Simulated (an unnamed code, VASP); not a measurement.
# SnO2 (Cassiterite): VASP beside the unnamed code, part 2 of 2

Aim: how closely do two programs agree when they are given the same cell, functional and k mesh? The structure shown is the start of the unnamed-code relaxation below; VASP solves that cell, so the two are compared at the walk's first step.

VASP 6.6.1 and the unnamed code.

So far. Step 3 (VASP: single point, r2SCAN, start cell, pair 1): The run ends at a pressure of 27.21 GPa, with forces up to 0.42 eV/Å.

### Step 5. The unnamed code: relaxation, r2SCAN

Level of this step: the unnamed code beside VASP: Kohn-Sham DFT, plane waves, r2SCAN (unnamed code).

The two programs are compared at the cell with which this relaxation starts, whose forces are those of its first step. The cell compared in this pair holds 68.11 Å³, against 65.93 Å³ for the pair before.

The structure compared here is the start of the unnamed-code relaxation; VASP solves that cell, so the two are compared at the walk's first step.

Input file input.yaml:

```yaml
crystal:
  lattice:
    - [4.6611475874, 0.0, 0.0]
    - [0.0, 4.6611475874, 0.0]
    - [0.0, 0.0, 3.1347091257]
  atoms:
    - { symbol: Sn, position: [0.0, 0.0, 0.0] }
    - { symbol: Sn, position: [0.5, 0.5, 0.5] }
    - { symbol: O, position: [0.3059045337, 0.3059045337, 0.0] }
    - { symbol: O, position: [0.1940954663, 0.8059045337, 0.5] }
    - { symbol: O, position: [0.6940954663, 0.6940954663, 0.0] }
    - { symbol: O, position: [0.8059045337, 0.1940954663, 0.5] }
kpoints:
  mp_grid: { grid: [6, 6, 8] }
hamiltonian:
  xc: r2scan
  pseudopotentials: { kind: paw, paw: { folder: soft_1 } }
scf:
  occupations: { method: gaussian, width: 0.02 }
output:
  forces: true
  stress: true
  eigenvalues: true
basis:
  ecutwfc: 600.0
relax:
  adjacent_minimum: "off"
  f_tol: 0.001
  max_steps: 60
  cell: { stress_tol: 0.02, fix: [volume] }
```

Run with:

```sh
$ dft run input.yaml --threads 4 --pin off --max-ram 9216MiB --backend cpu --events-out ev --progress --plain --runs-dir out
```

Numbers of over 12 decimals in the logs are rounded to 6 here.

Output:

```text
[...]
Crystal: 6 atoms, lattice volume = 68.106 Å³
Basis set: ecut = 600 eV, 2265 PW (Γ), exchange–correlation on 160×160×108 points (64 copies of the dense FFT grid, shifted against one another)
Bands: 32, of which v1, the nominal top of the filled ones, is band 26 counted from 1 (25 counted from 0)
Symmetry: 16 space group operations
[...]
k-points: 50 of 288
[...]
cell:  # Å, volume = 68.1056 Å³
    - [4.640690, 0, 0.0]
    - [0, 4.640690, 0.0]
    - [0.0, 0.0, 3.162408]
  atoms:
    - { symbol: Sn, position: [0, 0, 0.0] }
    - { symbol: Sn, position: [0.500000, 0.500000, 0.5] }
    - { symbol: O, position: [0.305105, 0.305105, 0.0] }
    - { symbol: O, position: [0.194895, 0.805105, 0.5] }
    - { symbol: O, position: [0.694895, 0.694895, 0.0] }
    - { symbol: O, position: [0.805105, 0.194895, 0.5] }
[key lines of the parts left out:]
SCF converged after 5 iterations
Free energy (F): -14352.391762 eV
Fermi energy:    11.136557 eV
P = ⅓ Tr σ = 14.6734 GPa (146.734 kbar)
```

It took 47 s on 4 threads of Intel Xeon at 2.50GHz (Skylake/Cascade Lake), shared host; peak memory 0.69 GiB.

### Step 6. VASP: single point, r2SCAN, start cell, pair 2

The same cell, functional, mesh and smearing now go to VASP, with its own data sets.

Input file INCAR:

```
SYSTEM = SnO2
PREC = Accurate
ENCUT = 580
EDIFF = 1E-06
NELM = 120
ISMEAR = 0
SIGMA = 0.02
LREAL = .FALSE.
ALGO = Normal
METAGGA = R2SCAN
LASPH = .TRUE.
NBANDS = 32
LORBIT = 11
LWAVE = .FALSE.
LCHARG = .FALSE.
ISIF = 2
GGA_COMPAT = .FALSE.
EFERMI = MIDGAP
LMIXTAU = .TRUE.
KPAR = 2
```

Input file POSCAR:

```
SnO2
1.0
    4.6611480000      0.0000000000      0.0000000000
    0.0000000000      4.6611480000      0.0000000000
    0.0000000000      0.0000000000      3.1347090000
Sn O
2 4
Direct
    0.0000000000      0.0000000000      0.0000000000
    0.5000000000      0.5000000000      0.5000001595
    0.3059044682      0.3059044682      0.0000000000
    0.1940955318      0.8059044682      0.5000001595
    0.6940953173      0.6940953173      0.0000000000
    0.8059044682      0.1940955318      0.5000001595
```

Input file KPOINTS:

```
Automatic mesh
0
Gamma
6 6 8
0 0 0
```

Potentials, in the order of the species: Sn_d and O (PBE family, release 64).

Run with:

```sh
$ mpirun -np 2 vasp_std
```

Output:

```text
[banner, memory and clock lines left out]
running    2 mpi-ranks, on    1 nodes
[...]
[... a notice as in an earlier step ...]

 LDA part: xc-table for (None), standard interpolation
 POSCAR, INCAR and KPOINTS ok, starting setup
[...]
entering main loop
       N       E                     dE             d eps       ncg     rms          rms(c)
DAV:   1     0.631204097228E+03    0.63120E+03   -0.28795E+04  3512   0.282E+03
DAV:   2     0.250229320159E+01   -0.62870E+03   -0.60021E+03  3520   0.728E+02
DAV:   3    -0.980083056301E+02   -0.10051E+03   -0.99492E+02  3608   0.237E+02
DAV:   4    -0.103033425299E+03   -0.50251E+01   -0.49998E+01  3912   0.576E+01
[...]
DAV:  17    -0.843931858851E+02   -0.13549E-03   -0.41535E-05  3568   0.560E-02    0.352E-03
DAV:  18    -0.843932114755E+02   -0.25590E-04   -0.12690E-05  4160   0.415E-02    0.477E-03
DAV:  19    -0.843932107452E+02    0.73037E-06   -0.92635E-07  2568   0.107E-02
   1 F= -.84393211E+02 E0= -.84393211E+02  d E =0.000000E+00
```

Parts of OUTCAR (step 6):

```text
  Total        6.5481083      6.5481083      8.6207654      0.0000000      0.0000000      0.0000000
  in kB      154.0435161    154.0435161    202.8025407      0.0000000      0.0000000      0.0000000
  external PRESSURE =     170.2965243 kB  Pullay stress =       0.0000000 kB

 POSITION                                       TOTAL-FORCE (eV/Angst)
 -----------------------------------------------------------------------------------
      0.00000      0.00000      0.00000         0.000000     -0.000000      0.000000
      2.33057      2.33057      1.56735         0.000000     -0.000000      0.000000
      1.42587      1.42587      0.00000        -0.194343     -0.194343      0.000000
      0.90471      3.75644      1.56735         0.194343     -0.194343      0.000000
      3.23528      3.23528      0.00000         0.194343      0.194343      0.000000
      3.75644      0.90471      1.56735        -0.194343      0.194343      0.000000
 -----------------------------------------------------------------------------------
    total drift:                                0.000886      0.000886     -0.001158

  FREE ENERGIE OF THE ION-ELECTRON SYSTEM (eV)
  ---------------------------------------------------
  free  energy   TOTEN  =       -84.3932107452 eV

  energy  without entropy=      -84.3932107452  energy(sigma->0) =      -84.39321075

[... 1 part as in an earlier step ...]

[... 2 further parts left out ...]
[key lines of the parts left out:]
E-fermi :   7.5922
```

The run ends at a pressure of 17.03 GPa, with forces up to 0.27 eV/Å.

### Step 7. Side by side

Forces (eV/Å; atoms numbered as in POSCAR):

| atom | unnamed code x, y, z | VASP x, y, z |
| --- | --- | --- |
| Sn1 | 0.000, 0.000, 0.000 | 0.000, 0.000, 0.000 |
| Sn2 | 0.000, 0.000, 0.000 | 0.000, 0.000, 0.000 |
| O3 | -0.168, -0.168, 0.000 | -0.194, -0.194, 0.000 |
| O4 | 0.168, -0.168, 0.000 | 0.194, -0.194, 0.000 |
| O5 | 0.168, 0.168, 0.000 | 0.194, 0.194, 0.000 |
| O6 | -0.168, 0.168, 0.000 | -0.194, 0.194, 0.000 |

The forces differ by 17 meV/Å r.m.s., which is 13.4 % of the r.m.s. force of 0.130 eV/Å (both taken over all components).

### Step 8. The unnamed code: relaxation, r2SCAN

The two programs are compared at the cell with which this relaxation starts, whose forces are those of its first step. The cell compared in this pair holds 69.55 Å³, against 68.11 Å³ for the pair before.

The structure compared here is the start of the unnamed-code relaxation; VASP solves that cell, so the two are compared at the walk's first step.

Changes to input.yaml since step 5:

```diff
@@ -2,5 +2,5 @@
   lattice:
-    - [4.6611475874, 0.0, 0.0]
-    - [0.0, 4.6611475874, 0.0]
-    - [0.0, 0.0, 3.1347091257]
+    - [4.693973652, 0.0, 0.0]
+    - [0.0, 4.693973652, 0.0]
+    - [0.0, 0.0, 3.1567852694]
   atoms:
```

Run with:

```sh
$ dft run input.yaml --threads 4 --pin off --max-ram 9216MiB --backend cpu --events-out ev --progress --plain --runs-dir out
```

Output:

```text
[...]
Crystal: 6 atoms, lattice volume = 69.555 Å³
Basis set: ecut = 600 eV, 2329 PW (Γ), exchange–correlation on 160×160×108 points (64 copies of the dense FFT grid, shifted against one another)
Bands: 32, of which v1, the nominal top of the filled ones, is band 26 counted from 1 (25 counted from 0)
Symmetry: 16 space group operations
[...]
k-points: 50 of 288
[...]
cell:  # Å, volume = 69.5547 Å³
    - [4.680093, 0, 0.0]
    - [0, 4.680093, 0.0]
    - [0.0, 0.0, 3.175539]
  atoms:
    - { symbol: Sn, position: [0, 0, 0.0] }
    - { symbol: Sn, position: [0.5, 0.5, 0.5] }
    - { symbol: O, position: [0.305303, 0.305303, 0.0] }
    - { symbol: O, position: [0.194697, 0.805303, 0.5] }
    - { symbol: O, position: [0.694697, 0.694697, 0.0] }
    - { symbol: O, position: [0.805303, 0.194697, 0.5] }
[key lines of the parts left out:]
SCF converged after 5 iterations
Free energy (F): -14352.499196 eV
Fermi energy:    10.682635 eV
P = ⅓ Tr σ = 9.1888 GPa (91.888 kbar)
```

The job ended after 57 s (4 threads of Intel Xeon at 2.50GHz (Skylake/Cascade Lake), shared host; peak memory 0.69 GiB).

### Step 9. VASP: single point, r2SCAN, start cell, pair 3

The same cell, functional, mesh and smearing now go to VASP, with its own data sets.

INCAR is that of step 6.

Input file POSCAR:

```
SnO2
1.0
    4.6939740000      0.0000000000      0.0000000000
    0.0000000000      4.6939740000      0.0000000000
    0.0000000000      0.0000000000      3.1567850000
Sn O
2 4
Direct
    0.0000000000      0.0000000000      0.0000000000
    0.5000000000      0.5000000000      0.5000001584
    0.3059045491      0.3059045491      0.0000000000
    0.1940954509      0.8059045491      0.5000001584
    0.6940954509      0.6940954509      0.0000000000
    0.8059045491      0.1940954509      0.5000001584
```

KPOINTS is that of step 6.

Run with:

```sh
$ mpirun -np 2 vasp_std
```

Output:

```text
[... set-up lines as in an earlier step ...]
 entering main loop
       N       E                     dE             d eps       ncg     rms          rms(c)
DAV:   1     0.617653224019E+03    0.61765E+03   -0.28686E+04  3568   0.280E+03
DAV:   2    -0.320264663450E+01   -0.62086E+03   -0.59503E+03  3584   0.721E+02
DAV:   3    -0.985780565389E+02   -0.95375E+02   -0.93968E+02  3632   0.231E+02
DAV:   4    -0.103158469151E+03   -0.45804E+01   -0.45592E+01  3904   0.552E+01
[...]
DAV:  17    -0.845241851934E+02   -0.13192E-03   -0.42712E-05  3656   0.546E-02    0.390E-03
DAV:  18    -0.845242142142E+02   -0.29021E-04   -0.14209E-05  4088   0.453E-02    0.450E-03
DAV:  19    -0.845242136208E+02    0.59341E-06   -0.12215E-06  2616   0.119E-02
   1 F= -.84524214E+02 E0= -.84524214E+02  d E =0.000000E+00
```

Parts of OUTCAR (step 9):

```text
  Total        4.3638041      4.3638041      5.7798390      0.0000000      0.0000000      0.0000000
  in kB      100.5193016    100.5193016    133.1373648      0.0000000      0.0000000      0.0000000
  external PRESSURE =     111.3919893 kB  Pullay stress =       0.0000000 kB

 POSITION                                       TOTAL-FORCE (eV/Angst)
 -----------------------------------------------------------------------------------
      0.00000      0.00000      0.00000         0.000000      0.000000      0.000000
      2.34699      2.34699      1.57839         0.000000      0.000000      0.000000
      1.43591      1.43591      0.00000        -0.132227     -0.132227      0.000000
      0.91108      3.78289      1.57839         0.132227     -0.132227      0.000000
      3.25807      3.25807      0.00000         0.132227      0.132227      0.000000
      3.78289      0.91108      1.57839        -0.132227      0.132227      0.000000
 -----------------------------------------------------------------------------------
    total drift:                               -0.000000     -0.000000     -0.001166

  FREE ENERGIE OF THE ION-ELECTRON SYSTEM (eV)
  ---------------------------------------------------
  free  energy   TOTEN  =       -84.5242136208 eV

  energy  without entropy=      -84.5242136208  energy(sigma->0) =      -84.52421362

[... 1 part as in an earlier step ...]

[... 2 further parts left out ...]
[key lines of the parts left out:]
E-fermi :   7.2029
```

The run ends at a pressure of 11.14 GPa, with forces up to 0.19 eV/Å.

### Step 10. Comparison

Forces (eV/Å; atoms numbered as in POSCAR):

| atom | unnamed code x, y, z | VASP x, y, z |
| --- | --- | --- |
| Sn1 | 0.000, 0.000, 0.000 | 0.000, 0.000, 0.000 |
| Sn2 | 0.000, 0.000, 0.000 | 0.000, 0.000, 0.000 |
| O3 | -0.108, -0.108, 0.000 | -0.132, -0.132, 0.000 |
| O4 | 0.108, -0.108, 0.000 | 0.132, -0.132, 0.000 |
| O5 | 0.108, 0.108, 0.000 | 0.132, 0.132, 0.000 |
| O6 | -0.108, 0.108, 0.000 | -0.132, 0.132, 0.000 |

The forces differ by 16 meV/Å r.m.s., which is 18.4 % of the r.m.s. force of 0.088 eV/Å (both taken over all components).

### Step 11. What came out

| Quantity | Value |
| --- | --- |
| r.m.s. force difference (single point, r2SCAN, start cell, pair 1) | 19 meV/Å |
| r.m.s. force difference (single point, r2SCAN, start cell, pair 2) | 17 meV/Å |
| r.m.s. force difference (single point, r2SCAN, start cell, pair 3) | 16 meV/Å |

In words: The r.m.s. force difference is 19 meV/Å (single point, r2SCAN, start cell, pair 1), beyond the 12 meV/Å picked in this series as the mark of a large difference. What causes the difference of the single point, r2SCAN, start cell, pair 1 pair stays open here. What causes the difference of the single point, r2SCAN, start cell, pair 2 pair stays open here. What causes the difference of the single point, r2SCAN, start cell, pair 3 pair stays open here. 3 further pairs of this series are not shown here. Such differences can come from data sets, numerical settings and the points named under the comparisons, not from the functional's error against experiment.

[Lines on the potential files, build, host, timing and source positions are cut from VASP's logs without a mark.]

[Logs are printed without paths, hosts, clocks, repeated set-up lines and the standing remarks that a program may print on its own settings, such as how far it seeks lower states.]

[Hosts, paths, dates, database ids (printed as entryN), source tags and the programs' standing remarks are cut or masked in the printed files.]

[VASP runs that did not converge can be left out without a line of their own.]
